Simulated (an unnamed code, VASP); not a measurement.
# GaN: VASP beside the unnamed code

Aim: how closely do two programs agree when they are given the same cell, functional and k mesh? The cell is taken from a series of runs on this material, whose earlier steps may have relaxed, scaled, displaced or heated it; both programs get it as it stands.

Method: plane waves, with VASP 6.6.1 beside it; PBE, in the unnamed code.

### 1. Starting point

Symmetry: I-4m2, No. 119, tetragonal system. Conventional cell: a = 3.239 Å, b = 3.239 Å, c = 4.458 Å, α = 90.00°, β = 90.00°, γ = 90.00°. N has 4 Ga at 1.97 Å nearest. Ga has 4 N at 1.97 Å nearest. Farther neighbours and most contacts between anions are not listed.

Structure file:

```cif
data_structure
_symmetry_space_group_name_H-M 'P 1'
_symmetry_Int_Tables_number 1
_cell_length_a 3.1959
_cell_length_b 3.1959
_cell_length_c 3.2391
_cell_angle_alpha 59.552
_cell_angle_beta 59.552
_cell_angle_gamma 60.896
_cell_volume 23.39
loop_
_atom_site_label
_atom_site_type_symbol
_atom_site_fract_x
_atom_site_fract_y
_atom_site_fract_z
_atom_site_occupancy
N1 N 0.25000 0.25000 0.25000 1
Ga2 Ga 0.00000 0.00000 0.00000 1
```

### 2. The unnamed code: zone-centre phonons, PBE

The unnamed code runs on its PAW soft_1 files.

Second derivatives magnify differences that forces hide, and they need a tight electronic threshold.

input.yaml

```yaml
crystal:
  lattice:
    - [0.0, 2.2903871843, 2.228925835]
    - [2.2903871843, 0.0, 2.228925835]
    - [2.2903871843, 2.2903871843, 0.0]
  atoms:
    - { symbol: "N", position: [0.25, 0.25, 0.25] }
    - { symbol: Ga, position: [0.0, 0.0, 0.0] }
kpoints:
  mp_grid: { grid: [16, 16, 16] }
hamiltonian:
  xc: pbe
  pseudopotentials: { kind: paw, paw: { folder: soft_1 } }
scf:
  occupations: { method: fixed }
output:
  eigenvalues: true
phonons:
  method: dfpt
  dielectric: true
  rigid_motions: translations
```

On the command line:

```bash
> dft run input.yaml --threads 4 --pin off --max-ram 10240MiB --backend cpu --events-out ev --progress --plain --runs-dir out
```

Numbers of over 12 decimals in the logs are rounded to 6 here.

The program printed:

```text
Engine: dft, x86_64-unknown-linux-gnu
Pseudopotentials: kind: paw
Pseudopotential: N, paw, valence charge 5, recommended cutoff 420 eV (normal), soft_1/N.paw
Pseudopotential: Ga, paw, valence charge 13, recommended cutoff 420 eV (normal), soft_1/Ga.paw
Functional definition: PBE
  parameter kappa = 0.804
  parameter beta = 0.066725
  exchange = pbe_x(kappa = kappa, mu = beta*pi^2/3)
  correlation = pbe_c(beta = beta)
Crystal: 2 atoms, lattice volume = 23.385 Å³
Basis set: ecut = 420 eV, 459 PW (Γ), exchange–correlation on 48×48×48 points (8 copies of the dense FFT grid, shifted against one another)
Bands: 13, of which v1, the nominal top of the filled ones, is band 9 counted from 1 (8 counted from 0)
Symmetry: 8 space group operations
k-points: 2052 of 4096 (irreducible under 1 space group operation, time reversal used)
Non-local potential: N, projectors of the file, l = 0: 2, l = 1: 2, l = 2: 1
Non-local potential: Ga, projectors of the file, l = 0: 2, l = 1: 2, l = 2: 3, l = 3: 1
PAW form: soft (Blöchl's): semilocal exchange-correlation on the pseudo side does not see the compensation charge
PAW one-centre angular grid: N, 110 points (default); XC on 64 Gauss nodes
PAW one-centre angular grid: Ga, 590 points (default); XC on 64 Gauss nodes
Initial density: superposition of atomic densities (chi_scale 0.1, normalization cell, long waves kept (reshape's long-wave potential 0.00 eV rms))
Initial wavefunctions: pseudopotential atomic-orbital guess
Functional: x = pbe(κ = 0.804, μ = 0.219515), c = pbe(β = 0.066725)
SCF iter   1: F=—  HF=-4168.557901 eV  |F-HF|=—  |Δ(HF+E_count)|=         —  Δρ=1.09e-1  dr2=2.43e0  ethr=3.10e-3  ⟨swp⟩=4.0  Hψ=117795  notcnv=0  defer=3485
preconditioner: auto → none  [insulator: Δε(μ)=2.331 eV  Ē_g=18.942 eV  n_scr=8 (ndim 8)  ℏωp=32.6 eV  f_vac=0.000  ε∞_Penn≈4.0]
SCF iter   2: F=—  HF=-4168.039877 eV  |F-HF|=—  |Δ(HF+E_count)|=   5.18e-1  Δρ=6.09e-2  dr2=5.42e-1  ethr=3.10e-3  ⟨swp⟩=2.1  Hψ=67586  notcnv=0  defer=574
SCF iter   3: F=—  HF=-4167.914468 eV  |F-HF|=—  |Δ(HF+E_count)|=   1.25e-1  Δρ=2.01e-2  dr2=4.73e-2  ethr=3.01e-3  ⟨swp⟩=2.0  Hψ=37421  notcnv=0  defer=4102
SCF iter   4: F=—  HF=-4167.911289 eV  |F-HF|=—  |Δ(HF+E_count)|=   3.18e-3  Δρ=8.10e-3  dr2=6.85e-3  ethr=2.63e-4  ⟨swp⟩=2.0  Hψ=53426  notcnv=0  defer=4102
SCF iter   5: F=—  HF=-4167.908322 eV  |F-HF|=—  |Δ(HF+E_count)|=   2.97e-3  Δρ=8.69e-4  dr2=7.88e-5  ethr=3.81e-5  ⟨swp⟩=2.0  Hψ=48410  notcnv=0  defer=4104
SCF iter   6: F=—  HF=-4167.908352 eV  |F-HF|=—  |Δ(HF+E_count)|=   2.99e-5  Δρ=2.45e-4  dr2=7.43e-6  ethr=4.38e-7  ⟨swp⟩=2.0  Hψ=49007  notcnv=0  defer=4104
SCF iter   7: F=—  HF=-4167.908351 eV  |F-HF|=—  |Δ(HF+E_count)|=   1.25e-6  Δρ=2.74e-5  dr2=8.56e-8  ethr=4.13e-8  ⟨swp⟩=2.0  Hψ=43089  notcnv=0
SCF iter   8: F=—  HF=-4167.908351 eV  |F-HF|=—  |Δ(HF+E_count)|=   6.63e-8  Δρ=9.02e-7  dr2=1.44e-10  ethr=4.76e-10  ⟨swp⟩=2.0  Hψ=45136  notcnv=0
SCF iter   9: F=-4167.908351 eV  HF=-4167.908351 eV  |F-HF|=9.09e-13  |Δ(HF+E_count)|=  2.00e-11  Δρ=5.83e-8  dr2=6.70e-13  ethr=1.00e-12  ⟨swp⟩=5.9  Hψ=134104  notcnv=0
the search or the solves at the SCF's close seem to have found levels that the self-consistency loop had missed (the run counts 1). By its estimate they hold under 1e-12 electrons; where the run keeps them, the occupations were computed again with them
SCF 1 converged in 9 iterations: F = -4167.908351 eV  dr2 = 6.70e-13
  greatest PAW one-centre occupation: 0.995 electrons in one spin orbital (limit 2), on the Ga atom at site 1 (counted from 0), in its partial waves of l = 2
NSCF: frozen V_eff on 3 k-points
DFPT response loops at Γ: preconditioner auto → none (the input reference at scf.mixing.eps_inf says where Resta's filter doesn't serve); β = 0.50; Broyden in place of MSR1
── the response to a field inside a basis, on 16×16×16 k-points: an SCF that follows is theirs, and a resumed run solves both again ──
Bands: 10, of which v1, the nominal top of the filled ones, is band 9 counted from 1 (8 counted from 0)
k-points: 1088 of 4096 (irreducible under 2 space group operations, time reversal used)
Initial density: handed on by an earlier stage of this run
Initial wavefunctions: pseudopotential atomic-orbital guess (no wavefunctions were taken with the density)
Eigensolver: Dense (1088 Hₖ)
SCF iter   1: F=—  HF=-4167.909772 eV  |F-HF|=—  |Δ(HF+E_count)|=         —  Δρ=4.20e-4  dr2=1.15e-5  ethr=1.00e-1
preconditioner: auto → none  [insulator: Δε(μ)=1.671 eV  Ē_g=15.110 eV  n_scr=8 (ndim 8)  ℏωp=32.6 eV  f_vac=0.002  ε∞_Penn≈5.6]
SCF iter   2: F=—  HF=-4167.909774 eV  |F-HF|=—  |Δ(HF+E_count)|=   2.00e-6  Δρ=2.80e-4  dr2=6.69e-6  ethr=6.38e-8
SCF iter   3: F=—  HF=-4167.909777 eV  |F-HF|=—  |Δ(HF+E_count)|=   3.13e-6  Δρ=9.53e-5  dr2=2.14e-6  ethr=3.72e-8
SCF iter   4: F=-4167.909776 eV  HF=-4167.909776 eV  |F-HF|=3.95e-8  |Δ(HF+E_count)|=   1.37e-6  Δρ=1.95e-5  dr2=6.52e-8  ethr=1.19e-8
SCF 1 converged in 4 iterations: F = -4167.909776 eV  dr2 = 6.52e-8
DFPT response loops at Γ: mixed as the last ones told, above
SCF converged after 9 iterations
Free energy (F): -4167.908351 eV
Harris-Foulkes:  -4167.908351 eV  (|F-HF|=9.09e-13)
Internal energy: -4167.908351 eV  (E = F + TS)
E sigma→0 (E₀):  -4167.908351 eV
Fermi energy:    9.394103 eV
--- Per-component energies (eV) ---
  E_band       = -10.994383
  E_kinetic    = 239.942444
  E_local      = -1431.009920  (includes V_loc(G=0)·N_el)
  E_nonlocal   = -54.812186
  E_hartree    = 900.639150
  E_xc         = -122.043783
  E_vxc        = -130.569575  (∫ρ·V_xc dr)
  E_paw        = -2124.408398  (= ΣΔE_a)
  E_vpaw       = -435.824244  (= ΣTr[D̂ρ^β])
  E_aug_tail   = 0.000784  (compensation charges beyond the density's cutoff)
  E_ewald      = -1576.216442
  E_smearing   = -0.000000  (= −TS)
  E_closure    = 0.000000  (closes the sum)
  Σ components = -4167.908351   (vs F -4167.908351, Δ=0.00e0)
--- Band table (eV; the first three rows and the last of 2052) ---
  k-point 0: bands = [... 5 lower, -3.8567, 9.2760, 9.2760, 9.3941, 10.8942, 19.4531, 19.5284, 19.5284]
  k-point 1: bands = [... 5 lower, -3.8574, 8.7790, 9.2317, 9.3194, 11.3361, 19.2674, 19.5658, 19.5884]
  k-point 2: bands = [... 5 lower, -3.8578, 7.7820, 9.1093, 9.2075, 12.0633, 18.7758, 19.7289, 19.7496]
  k-point 2051: bands = [... 5 lower, -2.5916, 2.4251, 8.2777, 8.4717, 13.7899, 17.9344, 19.3770, 19.7916]
--- Phonons (Γ-DFPT): 4 representative perturbations + reference, on 2052 of 4096 k-points (Σ response iterations 12) ---
  k mesh reduced under 1 symmetry operation, with k and −k counted as one. Each operation leaves every solved perturbation unchanged. A smaller set is not considered because the run solves the response to a homogeneous field
  ASR residual: 2.654e-5 → 0.000e0 eV/Å²; symmetrization residual: 6.215e-6 eV/Å²
  ASR residual per site (eV/Å²): 1.88e-5 2.65e-5
  Γ frequencies (cm⁻¹): 0.00 0.00 0.00 515.33 522.66 522.66
  ε∞ (high-frequency dielectric tensor):
        6.121886     0.000000     0.000000
        0.000000     6.121886     0.000000
        0.000000     0.000000     6.086623
  ε⁰ (static dielectric tensor: ions relaxed, cell fixed):
       10.941364    -0.000000     0.000000
       -0.000000    10.941364     0.000000
        0.000000     0.000000    10.850885
  ε⁰ − ε∞ (ionic part):
        4.819478    -0.000000     0.000000
       -0.000000     4.819478     0.000000
        0.000000     0.000000     4.764262
  softest optical mode at Γ: 515.33 cm⁻¹; the repairs (sum rule, projections) moved no ω² at Γ by more than (1.04 cm⁻¹)²
  Born effective charges Z* (e; rows j = field, columns β = displacement):
    site 0:
        -2.70146    0.00000   -0.00000
         0.00000   -2.70146   -0.00000
         0.00000   -0.00000   -2.64828
    site 1:
         2.70146   -0.00000    0.00000
         0.00000    2.70146    0.00000
         0.00000    0.00000    2.64828
  Z* charge neutrality: 2.805e-4 e pre-enforcement
  solved inside a basis spanned on kpoints, on 16×16×16 k-points, its susceptibility summed on 20×20×20: ε∞ is read to err by 1.6e-2, Z* by 1.4e-2 e (field_mesh: kpoints solves on kpoints); Z* is corrected for what the basis lacks
  optical modes at Γ without the LO–TO term, one row a degenerate level:
      ω (cm⁻¹)  modes    IR ((D/Å)²/amu)
        515.33      1            13.8723
        522.66      2            28.8702
  optical modes at Γ + LO–TO along q̂ = [1.0000, 0.0000, 0.0000]:
      ω (cm⁻¹)  modes    IR ((D/Å)²/amu)
        515.33      1            13.8723
        522.66      1            14.4351
        698.73      1            14.4351
  optical modes at Γ + LO–TO along q̂ = [0.0000, 1.0000, 0.0000]:
      ω (cm⁻¹)  modes    IR ((D/Å)²/amu)
        515.33      1            13.8723
        522.66      1            14.4351
        698.73      1            14.4351
  optical modes at Γ + LO–TO along q̂ = [0.0000, 0.0000, 1.0000]:
      ω (cm⁻¹)  modes    IR ((D/Å)²/amu)
        522.66      2            28.8702
        688.07      1            13.8723
```

Wall time 100 s (4 threads of Intel Xeon Platinum 8375C at 2.90GHz (Ice Lake), shared host); peak memory 2.7 GiB.

In the SCF lines HF is the Harris–Foulkes energy and dr2 the Hartree energy of the density residual, in eV; the loop may stop once dr2 is under the threshold and the program's other checks hold. Hψ counts applications of the Hamiltonian.

(Continued in part 2 of 2.)

[Lines on the potential files, build, host, timing and source positions are cut from VASP's logs without a mark.]

[Logs are printed without paths, hosts, clocks, repeated set-up lines and the standing remarks that a program may print on its own settings, such as how far it seeks lower states.]

[Hosts, paths, dates, database ids (printed as entryN), source tags and the programs' standing remarks are cut or masked in the printed files.]

[VASP runs that did not converge can be left out without a line of their own.]
